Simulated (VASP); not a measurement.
# TePb2O with PBE: from relaxation to properties

Wanted: the relaxed cell of TePb2O and its properties. The steps: rough relaxation of the start cell, full relaxation (PBE), second relaxation, density, ELF and potential (PBE), band structure (PBE), total and projected DOS (PBE), core levels (PBE), volume scan with PBE, fit for PBE and density of states (PBE), changed input. The cell is invented: it takes the structure of COD entry 1538618, TePb (space group 225 there), with some of its atoms replaced by other elements, volume scaled by an estimate. It may not be a known or stable phase.

Program: VASP 6.6.1. Level of theory: PBE; plane waves and PAW (Pb_d, Te, O); invented cell. Results are calculated unless marked as measured.

### 1. Set-up

Before any relaxation, the start is as follows. The structure is tetragonal, space group P4/mmm (No. 123). Conventional cell: a = 4.224 Å, b = 4.224 Å, c = 5.973 Å, α = 90.00°, β = 90.00°, γ = 90.00°. Nearest to Pb lie 2 O at 2.99 Å and 4 Te at 2.99 Å. Pb has 2 Te at 2.99 Å and 4 O at 2.99 Å nearest. Te has 6 Pb at 2.99 Å nearest. O has 6 Pb at 2.99 Å nearest. It derives from TePb. it takes the structure of COD entry 1538618, TePb (space group 225 there), with some of its atoms replaced by other elements, volume scaled by an estimate. Farther neighbours and most contacts between anions are not listed.

Structure file:

```xyz
4
Lattice="4.2238 0.0000 0.0000 0.0000 4.2238 0.0000 0.0000 0.0000 5.9733" Properties=species:S:1:pos:R:3 pbc="T T T"
Pb    2.1119    2.1119    2.9867
Pb    0.0000    0.0000    0.0000
Te    0.0000    0.0000    2.9867
O     2.1119    2.1119    0.0000
```

### 2. Rough relaxation of the start cell

The start is only an estimate, so a cheap relaxation brings it near a minimum before any careful run. PBE, the usual starting point, adds the gradient of the density.

Input file INCAR:

```
SYSTEM = TePb2O
PREC = Normal
ENCUT = 520
EDIFF = 1E-05
NELM = 60
ISMEAR = -1
SIGMA = 0.05
LREAL = .FALSE.
ALGO = Fast
GGA = PE
NBANDS = 26
LORBIT = 11
LWAVE = .FALSE.
LCHARG = .FALSE.
KPAR = 2
IBRION = 2
NSW = 40
ISIF = 3
EDIFFG = -0.04
```

Input file POSCAR:

```
TePb2O
1.0
    4.2237890000      0.0000000000      0.0000000000
    0.0000000000      4.2237890000      0.0000000000
    0.0000000000      0.0000000000      5.9733390000
Pb Te O
2 1 1
Direct
    0.5000000000      0.5000000000      0.5000000000
    0.0000000000      0.0000000000      0.0000000000
    0.0000000000      0.0000000000      0.5000000000
    0.5000000000      0.5000000000      0.0000000000
```

Input file KPOINTS:

```
Automatic mesh
0
Gamma
4 4 3
0 0 0
```

PAW data sets: Pb_d, Te and O (PBE family, release 64).

On the command line:

```sh
$ mpirun -np 2 vasp_std
```

The program printed:

```text
[banner, memory and clock lines left out]
running    2 mpi-ranks, on    1 nodes
 distrk:  each k-point on    1 cores,    2 groups
 distr:  one band on    1 cores,    1 groups

 POSCAR found type information on POSCAR PbTeO
 POSCAR found :  3 types and       4 ions
 LDA part: xc-table for (Slater+PW92), standard interpolation
 POSCAR, INCAR and KPOINTS ok, starting setup
 FFT: planning ... GRIDC
 FFT: planning ... GRID_SOFT
 FFT: planning ... GRID
 WAVECAR not read
 entering main loop
       N       E                     dE             d eps       ncg     rms          rms(c)
DAV:   1     0.419242200215E+03    0.41924E+03   -0.19036E+04   624   0.165E+03
DAV:   2     0.325048532191E+02   -0.38674E+03   -0.37887E+03   646   0.423E+02
DAV:   3    -0.170095869882E+02   -0.49514E+02   -0.48996E+02   836   0.165E+02
DAV:   4    -0.190782912020E+02   -0.20687E+01   -0.20613E+01   726   0.367E+01
DAV:   5    -0.191595850829E+02   -0.81294E-01   -0.81266E-01   842   0.733E+00    0.118E+01
RMM:   6    -0.174360184651E+02    0.17236E+01   -0.93750E+00   635   0.112E+01    0.128E+01
RMM:   7    -0.162622486721E+02    0.11738E+01   -0.28573E+00   666   0.102E+01    0.369E+00
RMM:   8    -0.160108558184E+02    0.25139E+00   -0.33019E-01   653   0.447E+00    0.152E+00
RMM:   9    -0.160007878474E+02    0.10068E-01   -0.16703E-01   648   0.282E+00    0.604E-01
RMM:  10    -0.160008203048E+02   -0.32457E-04   -0.44627E-02   743   0.142E+00    0.324E-01
RMM:  11    -0.160003856665E+02    0.43464E-03   -0.49642E-03   686   0.590E-01    0.120E-01
RMM:  12    -0.160004790943E+02   -0.93428E-04   -0.24120E-03   709   0.291E-01    0.651E-02
RMM:  13    -0.160004487426E+02    0.30352E-04   -0.41560E-04   652   0.170E-01    0.139E-02
RMM:  14    -0.160004549394E+02   -0.61968E-05   -0.10928E-04   562   0.712E-02    0.115E-02
RMM:  15    -0.160004568378E+02   -0.18984E-05   -0.26895E-05   450   0.420E-02
   1 F= -.16000457E+02 E0= -.15999235E+02  d E =-.160005E+02
 curvature:   0.00 expect dE= 0.000E+00 dE for cont linesearch  0.000E+00
 trial: gam= 0.00000 g(F)=  0.000E+00 g(S)=  0.125E+00 ort = 0.000E+00 (trialstep = 0.100E+01)
 search vector abs. value=  0.125E+00
 bond charge predicted
       N       E                     dE             d eps       ncg     rms          rms(c)
DAV:   1    -0.178752077867E+02   -0.18748E+01   -0.58564E+01   736   0.113E+02    0.843E+00
RMM:   2    -0.168156852488E+02    0.10595E+01   -0.48786E+00   627   0.228E+01    0.640E+00
RMM:   3    -0.162482330068E+02    0.56745E+00   -0.13520E+00   662   0.911E+00    0.291E+00
RMM:   4    -0.160507432829E+02    0.19749E+00   -0.54207E-01   658   0.866E+00    0.946E-01
RMM:   5    -0.160494785153E+02    0.12648E-02   -0.14506E-01   706   0.286E+00    0.283E-01
RMM:   6    -0.160501722065E+02   -0.69369E-03   -0.15845E-02   746   0.121E+00    0.205E-01
RMM:   7    -0.160505078664E+02   -0.33566E-03   -0.46468E-03   797   0.603E-01    0.731E-02
RMM:   8    -0.160505152791E+02   -0.74127E-05   -0.60057E-04   742   0.248E-01    0.463E-02
RMM:   9    -0.160504989613E+02    0.16318E-04   -0.22543E-04   657   0.111E-01    0.815E-03
RMM:  10    -0.160505025571E+02   -0.35958E-05   -0.37197E-05   488   0.475E-02
   2 F= -.16050503E+02 E0= -.16046195E+02  d E =-.500457E-01
[...]
3 F= -.16051773E+02 E0= -.16047706E+02  d E =-.513157E-01
[...]
4 F= -.16051748E+02 E0= -.16047719E+02  d E =-.512915E-01
 curvature:  -0.43 expect dE=-0.315E-03 dE for cont linesearch -0.375E-05
 ZBRENT: accuracy reached
 trial: gam=-0.00248 g(F)=  0.000E+00 g(S)=  0.739E-03 ort = 0.105E-02 (trialstep = 0.968E+00)
 search vector abs. value=  0.734E-03
 bond charge predicted
       N       E                     dE             d eps       ncg     rms          rms(c)
DAV:   1    -0.160549774864E+02   -0.32329E-02   -0.11801E-01   644   0.278E+00    0.237E-01
RMM:   2    -0.160531913137E+02    0.17862E-02   -0.31191E-03   629   0.537E-01    0.139E-01
RMM:   3    -0.160525792767E+02    0.61204E-03   -0.14589E-03   674   0.270E-01    0.121E-01
RMM:   4    -0.160522284629E+02    0.35081E-03   -0.74807E-04   667   0.178E-01    0.162E-02
RMM:   5    -0.160522296938E+02   -0.12308E-05   -0.13183E-04   663   0.994E-02    0.976E-03
RMM:   6    -0.160522298742E+02   -0.18042E-06   -0.27704E-05   430   0.455E-02
   5 F= -.16052230E+02 E0= -.16048096E+02  d E =-.481492E-03
 trial-energy change:   -0.000481  1 .order   -0.000480   -0.000712   -0.000247
 step:   1.4803(harm=  1.4803)  dis= 0.00000  next Energy=   -16.052293 (dE=-0.545E-03)
 reached required accuracy - stopping structural energy minimisation
```

Run time: 12 s. Hardware: 2 MPI ranks of Intel Xeon 6975P-C (Granite Rapids), shared host; peak memory 0.33 GiB.

The logs omit lines about the potential files and the build; timing stands in the text.

Parts of OUTCAR (step 2):

```text
ion  position               nearest neighbor table
   1  0.500  0.500  0.500-   4 2.99   4 2.99   3 2.99   3 2.99   3 2.99   3 2.99
   2  0.000  0.000  0.000-   3 2.99   3 2.99   4 2.99   4 2.99   4 2.99   4 2.99
   3  0.000  0.000  0.500-   2 2.99   2 2.99   1 2.99   1 2.99   1 2.99   1 2.99
   4  0.500  0.500  0.000-   1 2.99   1 2.99   2 2.99   2 2.99   2 2.99   2 2.99

  LATTYP: Found a simple tetragonal cell.
 ALAT       =     4.2237890000
 C/A-ratio  =     1.4142133994

 Subroutine GETGRP returns: Found 16 space group operations
 (whereof 16 operations were pure point group operations)

The static configuration has the point symmetry D_4h.

 Found     12 irreducible k-points:

   k-points           NKPTS =     12   k-points in BZ     NKDIM =     12   number of bands    NBANDS=     26

   dimension x,y,z NGX =    24 NGY =   24 NGZ =   36
   dimension x,y,z NGXF=    48 NGYF=   48 NGZF=   72

   ENCUT  =  520.0 eV  38.22 Ry    6.18 a.u.   7.85  7.85 11.11*2*pi/ulx,y,z

   NELECT =      40.0000    total number of electrons

 k-points in reciprocal lattice and weights: Automatic mesh
   0.00000000  0.00000000  0.00000000       0.021
   0.25000000  0.00000000  0.00000000       0.083
   0.50000000  0.00000000  0.00000000       0.042
   0.25000000  0.25000000  0.00000000       0.083
   0.50000000  0.25000000  0.00000000       0.083
   0.50000000  0.50000000  0.00000000       0.021
   0.00000000  0.00000000  0.33333333       0.042
   0.25000000  0.00000000  0.33333333       0.167
   0.50000000  0.00000000  0.33333333       0.083
   0.25000000  0.25000000  0.33333333       0.167
   0.50000000  0.25000000  0.33333333       0.167
   0.50000000  0.50000000  0.33333333       0.042

 average (electrostatic) potential at core
       1 -92.4317       2 -92.2397       3 -89.2935       4 -68.8808

 E-fermi :   5.0984

 k-point     1 :       0.0000    0.0000    0.0000
  band No.  band energies     occupation
    ...
     16       2.0653      2.00000
     17       2.0653      2.00000
     18       3.8349      2.00000
     19       3.8989      2.00000
     20       3.8989      2.00000
     21       8.6799      0.00000
     22       8.7239      0.00000
     23       9.3270      0.00000
     24       9.3270      0.00000
     25      10.6169      0.00000
    ...

 k-point     2 :       0.2500    0.0000    0.0000
  band No.  band energies     occupation
    ...
     16       2.6408      2.00000
     17       3.2009      2.00000
     18       3.5352      2.00000
     19       4.0738      2.00000
     20       4.3196      2.00000
     21       7.3900      0.00000
     22       7.9350      0.00000
     23       8.1766      0.00000
     24       8.3923      0.00000
     25       9.2287      0.00000
    ...

 k-point     3 :       0.5000    0.0000    0.0000
  band No.  band energies     occupation
    ...
     16       3.0301      2.00000
     17       3.6853      2.00000
     18       4.0794      2.00000
     19       4.3855      2.00000
     20       4.7127      1.99911
     21       6.3614      0.00000
     22       6.5161      0.00000
     23       6.5627      0.00000
     24       7.3775      0.00000
     25       8.7189      0.00000
    ...

  Total        0.0759745      0.0759745     -0.0174445      0.0000000     -0.0000000      0.0000000
  in kB        1.0795743      1.0795743     -0.2478809      0.0000000     -0.0000000      0.0000000
  external PRESSURE =       0.6370893 kB  Pullay stress =       0.0000000 kB

  energy-cutoff  :      520.00
  volume of cell :      112.75
      direct lattice vectors                 reciprocal lattice vectors
     4.306060534  0.000000000  0.000000000     0.232230827  0.000000000  0.000000000
     0.000000000  4.306060534  0.000000000     0.000000000  0.232230827 -0.000000000
     0.000000000  0.000000000  6.080869820     0.000000000 -0.000000000  0.164450158

 POSITION                                       TOTAL-FORCE (eV/Angst)
 -----------------------------------------------------------------------------------
      2.15303      2.15303      3.04043         0.000000     -0.000000      0.000000
      0.00000      0.00000      0.00000         0.000000      0.000000      0.000000
      0.00000      0.00000      3.04043         0.000000      0.000000      0.000000
      2.15303      2.15303      0.00000         0.000000     -0.000000      0.000000
 -----------------------------------------------------------------------------------
    total drift:                                0.000000     -0.000000     -0.000000

  FREE ENERGIE OF THE ION-ELECTRON SYSTEM (eV)
  ---------------------------------------------------
  free  energy   TOTEN  =       -16.0522298742 eV

  energy  without entropy=      -16.0439618423  energy(sigma->0) =      -16.04809586

 reached required accuracy - stopping structural energy minimisation

 total charge
# of ion       s       p       d       tot
------------------------------------------
    1        1.454   0.591   9.840  11.885
    2        1.475   0.484   9.830  11.789
    3        1.388   2.046   0.036   3.470
    4        1.586   3.168   0.000   4.754
--------------------------------------------------
tot          5.902   6.290  19.706  31.898

[... 3 further parts left out ...]
```

The gap is read on the k-mesh alone, so it is an upper bound where the band edges lie off the mesh. This relaxation is a rough one on cheap settings, only to bring the start near its minimum. The run keeps the 16 symmetry operations of its start, so it cannot find a distortion of lower symmetry.

Relaxation path:

```csv
step,energy less that of the first step (eV),largest force (eV/Å),pressure (GPa),volume (Å³)
1,0.0000,0.0000,2.79,106.57
2,-0.0500,0.0000,-0.37,113.89
3,-0.0513,0.0000,0.00,112.81
4,-0.0513,0.0000,0.03,112.68
5,-0.0518,0.0000,0.06,112.75
```

```csv
"conventional cell, symmetrised",before,after,change
a (Å),4.224,4.306,+1.9 %
b (Å),4.224,4.306,+1.9 %
c (Å),5.973,6.081,+1.8 %
volume (Å³/atom),26.64,28.19,+5.8 %
```

Final coordinates:

```cif
data_structure
_symmetry_space_group_name_H-M 'P 1'
_symmetry_Int_Tables_number 1
_cell_length_a 4.3061
_cell_length_b 4.3061
_cell_length_c 6.0809
_cell_angle_alpha 90.000
_cell_angle_beta 90.000
_cell_angle_gamma 90.000
_cell_volume 112.75
loop_
_atom_site_label
_atom_site_type_symbol
_atom_site_fract_x
_atom_site_fract_y
_atom_site_fract_z
_atom_site_occupancy
Pb1 Pb 0.50000 0.50000 0.50000 1
Pb2 Pb 0.00000 0.00000 0.00000 1
Te3 Te 0.00000 0.00000 0.50000 1
O4 O 0.50000 0.50000 0.00000 1
```

A gap read on the k-mesh alone can miss the band edges.

Numbers from this step:

* electrons: 40
* bands: 26
* irreducible k-points: 12
* symmetry operations: 16
* free energy (TOTEN): -16.05 eV
* energy at zero smearing: -16.05 eV
* Fermi energy: 5.098 eV
* pressure: 0.06371 GPa
* metallic: no
* valence top at k: 0.5, 0, 0.3333
* conduction bottom at k: 0.5, 0, 0.3333
* least direct gap at k: 0.5, 0, 0.3333
* SCF cycles over all ionic steps: 44
* gap on the k-mesh: 0.1411 eV
* least direct gap on the k-mesh: 0.1411 eV

It ends with forces that vanish by symmetry and a pressure of 0.06 GPa.

(Continued in part 2 of 5.)

[Lines on the potential files, build, host, timing and source positions are cut from VASP's logs without a mark.]

[Logs are printed without paths, hosts, clocks, repeated set-up lines and the standing remarks that a program may print on its own settings, such as how far it seeks lower states.]

[Hosts, paths, dates, database ids (printed as entryN), source tags and the programs' standing remarks are cut or masked in the printed files.]

[A measured line is paired with the nearest computed mode of its activity, which favours agreement.]

[In band tables of VASP the shares of atoms and orbitals are scaled to a sum of 1 inside the atoms' spheres.]
